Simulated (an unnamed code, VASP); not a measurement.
# Cross-check of Ta4GaSe8 between VASP and the unnamed code

Aim: how closely do two programs agree when they are given the same cell, functional and k mesh? The cell is taken from a series of VASP runs on this material, whose earlier steps may have relaxed, scaled or displaced it; both programs get it as it stands.

Program: the unnamed code. Level of theory: plane waves, with VASP 6.6.1 beside it; band structure at PBE, band structure at r2SCAN and band structure at LDA, spin-orbit coupling. Results are calculated unless marked as measured.

## (1) Starting point

It takes space group F-43m (No. 216, cubic). The conventional cell has a = 10.358 Å, b = 10.358 Å, c = 10.358 Å, α = 90.00°, β = 90.00°, γ = 90.00°. Nearest to Ta lie 6 Se at 2.51 to 2.76 Å. Se has 1 Ga at 2.43 Å and 3 Ta at 2.76 Å nearest. Se has 3 Ta at 2.51 Å nearest. Nearest to Ga lie 4 Se at 2.43 Å. Farther neighbours and most contacts between anions are not listed.

## (2) the unnamed code: band structure, PBE

The unnamed code runs on its default PAW (the set named soft_2) files.

With cell and atoms fixed, the geometry can't cause a difference; cores, projectors, grids and the points listed under the comparison can.

The input, input.yaml:

```yaml
crystal:
  lattice:
    - [0.0, 5.179, 5.179]
    - [5.179, 0.0, 5.179]
    - [5.179, 5.179, 0.0]
  atoms:
    - { symbol: Ta, position: [0.80741, 0.39753, 0.39753] }
    - { symbol: Ta, position: [0.39753, 0.39753, 0.39753] }
    - { symbol: Ta, position: [0.39753, 0.39753, 0.80741] }
    - { symbol: Ta, position: [0.39753, 0.80741, 0.39753] }
    - { symbol: Se, position: [0.5938, 0.1354, 0.1354] }
    - { symbol: Se, position: [0.1354, 0.1354, 0.1354] }
    - { symbol: Se, position: [0.1354, 0.1354, 0.5938] }
    - { symbol: Se, position: [0.1354, 0.5938, 0.1354] }
    - { symbol: Se, position: [0.0929, 0.6357, 0.6357] }
    - { symbol: Se, position: [0.6357, 0.6357, 0.6357] }
    - { symbol: Se, position: [0.6357, 0.6357, 0.0929] }
    - { symbol: Se, position: [0.6357, 0.0929, 0.6357] }
    - { symbol: Ga, position: [0.0, 0.0, 0.0] }
hamiltonian:
  xc: pbe
  pseudopotentials: { kind: paw }
kpoints:
  mp_grid: { grid: [4, 4, 4] }
  band_path:
    path:
      - [0.0, 0.0, 0.0]
      - [0.14286, 0.0, 0.14286]
      - [0.35714, 0.0, 0.35714]
      - [0.5, 0.0, 0.5]
      - [0.5, 0.07143, 0.57143]
      - [0.5, 0.17857, 0.67857]
      - [0.5, 0.25, 0.75]
      - [0.44643, 0.30357, 0.75]
      - [0.41071, 0.33929, 0.75]
      - [0.375, 0.375, 0.75]
      - [0.21429, 0.21429, 0.42857]
      - [0.10714, 0.10714, 0.21429]
      - [0.0, 0.0, 0.0]
      - [0.21429, 0.21429, 0.21429]
      - [0.42857, 0.42857, 0.42857]
      - [0.5, 0.5, 0.5]
      - [0.55357, 0.39286, 0.55357]
      - [0.60714, 0.28571, 0.60714]
      - [0.60714, 0.25, 0.64286]
      - [0.57143, 0.25, 0.67857]
      - [0.51786, 0.25, 0.73214]
      - [0.5, 0.28571, 0.71429]
      - [0.5, 0.35714, 0.64286]
      - [0.5, 0.46429, 0.53571]
      - [0.48214, 0.48214, 0.53571]
      - [0.42857, 0.42857, 0.64286]
      - [0.39286, 0.39286, 0.71429]
      - [0.60714, 0.21429, 0.60714]
      - [0.55357, 0.10714, 0.55357]
      - [0.5, 0.0, 0.5]
    npoints: 1
scf:
  occupations: { method: gaussian, width: 0.03 }
  n_extra_bands: 12
output:
  forces: true
  stress: true
  eigenvalues: true
  write_density: true
  write_potential: true
  elf: true
  volumetric_format: npy
```

Run with:

```bash
> dft run input.yaml --threads 4 --pin off --max-ram 9216MiB --backend cpu --events-out ev --progress --plain --runs-dir out
```

Numbers of over 12 decimals in the logs are rounded to 6 here.

The program printed:

```text
scf.n_extra_bands = 12 over 97 filled bands (N_el = 193.0): the run solves 109 bands
Engine: dft, aarch64-unknown-linux-gnu
Pseudopotentials: kind: paw
Pseudopotential: Ta, paw, valence charge 13, recommended cutoff 420 eV (normal), Ta.paw
Pseudopotential: Se, paw, valence charge 16, recommended cutoff 420 eV (normal), Se.paw
Pseudopotential: Ga, paw, valence charge 13, recommended cutoff 420 eV (normal), Ga.paw
Functional definition: PBE
  parameter kappa = 0.804
  parameter beta = 0.066725
  exchange = pbe_x(kappa = kappa, mu = beta*pi^2/3)
  correlation = pbe_c(beta = beta)
Crystal: 13 atoms, lattice volume = 277.823 Å³
Basis set: ecut = 420 eV, 5521 PW (Γ), exchange–correlation on 100×100×100 points (8 copies of the dense FFT grid, shifted against one another)
Bands: 109, of which v1, the nominal top of the filled ones, is band 97 counted from 1 (96 counted from 0)
Symmetry: 24 space group operations
Space group: F-43m (ITA 216), of the structure as read, at distance tolerance 6.5e-5 Å
k-points: 8 of 64 (time reversal used)
Non-local potential: Ta, projectors of the file, l = 0: 3, l = 1: 2, l = 2: 2, l = 3: 1
Non-local potential: Se, projectors of the file, l = 0: 2, l = 1: 2, l = 2: 3, l = 3: 1
Non-local potential: Ga, projectors of the file, l = 0: 2, l = 1: 2, l = 2: 3, l = 3: 1
PAW form: soft (Blöchl's): semilocal exchange-correlation on the pseudo side does not see the compensation charge
PAW one-centre angular grid: Ta, 590 points (default); XC on 64 Gauss nodes
PAW one-centre angular grid: Se, 590 points (default); XC on 64 Gauss nodes
PAW one-centre angular grid: Ga, 590 points (default); XC on 64 Gauss nodes
Initial density: superposition of atomic densities (neutral atoms: chi_scale 0, normalization atom), corrected by the library's trained network
Initial wavefunctions: pseudopotential atomic-orbital guess
Functional: x = pbe(κ = 0.804, μ = 0.219515), c = pbe(β = 0.066725)
SCF iter   1: F=—  HF=-87274.282531 eV  |F-HF|=—  |Δ(HF+E_count)|=         —  Δρ=2.45e-3  dr2=9.43e-3  ethr=1.77e-3  ⟨swp⟩=6.0  Hψ=3567  notcnv=0  defer=3
preconditioner: auto → LDOS  [metal: Δε(μ)=0.021 eV  Ē_g=9.155 eV  σ=0.030 eV  W_gap=0.34  n_scr=64 (ndim 8)  ℏωp=20.1 eV  f_vac=0.037  D(μ)=12.31/eV (n_scr^D=112)  β→1.0]
SCF iter   2: F=—  HF=-87274.291636 eV  |F-HF|=—  |Δ(HF+E_count)|=   9.10e-3  Δρ=6.18e-4  dr2=1.89e-3  ethr=4.89e-6  ⟨swp⟩=2.0  Hψ=1862  notcnv=0  defer=50
SCF iter   3: F=—  HF=-87274.291352 eV  |F-HF|=—  |Δ(HF+E_count)|=   2.83e-4  Δρ=2.59e-4  dr2=4.61e-4  ethr=9.78e-7  ⟨swp⟩=2.0  Hψ=1581  notcnv=0  defer=50
SCF iter   4: F=—  HF=-87274.291236 eV  |F-HF|=—  |Δ(HF+E_count)|=   1.17e-4  Δρ=1.05e-4  dr2=6.65e-5  ethr=2.39e-7  ⟨swp⟩=2.0  Hψ=1144  notcnv=0  defer=50
SCF iter   5: F=—  HF=-87274.291045 eV  |F-HF|=—  |Δ(HF+E_count)|=   1.91e-4  Δρ=4.19e-5  dr2=7.77e-6  ethr=3.45e-8  ⟨swp⟩=2.0  Hψ=1146  notcnv=0  defer=50
SCF iter   6: F=—  HF=-87274.291043 eV  |F-HF|=—  |Δ(HF+E_count)|=   2.28e-6  Δρ=1.47e-5  dr2=1.19e-6  ethr=4.03e-9  ⟨swp⟩=2.0  Hψ=1146  notcnv=0  defer=50
SCF iter   7: F=-87274.291042 eV  HF=-87274.291042 eV  |F-HF|=3.82e-8  |Δ(HF+E_count)|=   7.94e-8  Δρ=4.79e-6  dr2=9.02e-8  ethr=5.18e-11  ⟨swp⟩=11.8  Hψ=6429  notcnv=0
SCF 1 converged in 7 iterations: F = -87274.291042 eV  dr2 = 9.02e-8
  greatest PAW one-centre occupation: 1.000 electrons in one spin orbital (limit 2), on the Se atom at site 11 (counted from 0), in its partial waves of l = 2
NSCF: frozen V_eff on 30 k-points
SCF converged after 7 iterations
Free energy (F): -87274.291042 eV
Harris-Foulkes:  -87274.291042 eV  (|F-HF|=3.82e-8)
Internal energy: -87274.285484 eV  (E = F + TS)
E sigma→0 (E₀):  -87274.288263 eV
Entropy (-TS):   -0.005558 eV (-0.428 meV/atom)
Fermi energy:    12.134765 eV
--- Per-component energies (eV) ---
  E_band       = -3471.078740
  E_kinetic    = 2540.901800
  E_local      = -23716.425129  (includes V_loc(G=0)·N_el)
  E_nonlocal   = -4281.967205
  E_hartree    = 11383.841724
  E_xc         = -1782.426001
  E_vxc        = -1667.680047  (∫ρ·V_xc dr)
  E_paw        = -50867.313397  (= ΣΔE_a)
  E_vpaw       = 886.426052  (= ΣTr[D̂ρ^β])
  E_aug_tail   = -0.004173  (compensation charges beyond the density's cutoff)
  E_ewald      = -20550.893103
  E_smearing   = -0.005558  (= −TS)
  E_closure    = 0.000000  (closes the sum)
  Σ components = -87274.291042   (vs F -87274.291042, Δ=0.00e0)
--- Forces (eV/Å), atoms counted from 1 ---
  atom   1  Ta    -0.13114671     0.13114671     0.13114671
  atom   2  Ta    -0.13114671    -0.13114671    -0.13114671
  atom   3  Ta     0.13114671     0.13114671    -0.13114671
  atom   4  Ta     0.13114671    -0.13114671     0.13114671
  atom   5  Se     0.01994458    -0.01994458    -0.01994458
  atom   6  Se     0.01994458     0.01994458     0.01994458
  atom   7  Se    -0.01994458    -0.01994458     0.01994458
  atom   8  Se    -0.01994458     0.01994458    -0.01994458
  atom   9  Se     0.30096773    -0.30096773    -0.30096773
  atom  10  Se     0.30096773     0.30096773     0.30096773
  atom  11  Se    -0.30096773    -0.30096773     0.30096773
  atom  12  Se    -0.30096773     0.30096773    -0.30096773
  atom  13  Ga     0.00000000    -0.00000000     0.00000000
  max |Σ_I F_I| component: 5.09e-17 eV/Å
--- Stress (GPa, compression-positive) ---
        4.306376       0.000000      -0.000000
        0.000000       4.306376       0.000000
       -0.000000       0.000000       4.306376
  P = ⅓ Tr σ = 4.3064 GPa (43.064 kbar)
--- Band table (eV; the first three rows and the last of 8) ---
  k-point 0: bands = [... 93 lower, 10.7628, 10.9199, 10.9199, 12.2640, 12.2640, 12.2640, 12.4869, 14.4235, ... 8 higher]
  k-point 1: bands = [... 93 lower, 10.5424, 11.2126, 11.2126, 12.3097, 12.3631, 12.3631, 12.7795, 14.2849, ... 8 higher]
  k-point 2: bands = [... 93 lower, 10.3968, 11.3422, 11.3422, 12.2264, 12.4069, 12.4069, 12.8572, 14.2192, ... 8 higher]
  k-point 7: bands = [... 93 lower, 10.8683, 11.3995, 11.5652, 12.1348, 12.3360, 12.5104, 13.8276, 14.1353, ... 8 higher]
```

Wall time 23 s (4 threads of Arm Neoverse V1, shared host); peak memory 1.4 GiB; 89 s of CPU time.

In the SCF lines HF is the Harris–Foulkes energy and dr2 the Hartree energy of the density residual, in eV; the loop may stop once dr2 is under the threshold and the program's other checks hold. Hψ counts applications of the Hamiltonian.

(Part 1 of 4 ends here.)

[Lines on the potential files, build, host, timing and source positions are cut from VASP's logs without a mark.]

[Logs are printed without paths, hosts, clocks, repeated set-up lines and the standing remarks that a program may print on its own settings, such as how far it seeks lower states.]

[Hosts, paths, dates, database ids (printed as entryN), source tags and the programs' standing remarks are cut or masked in the printed files.]
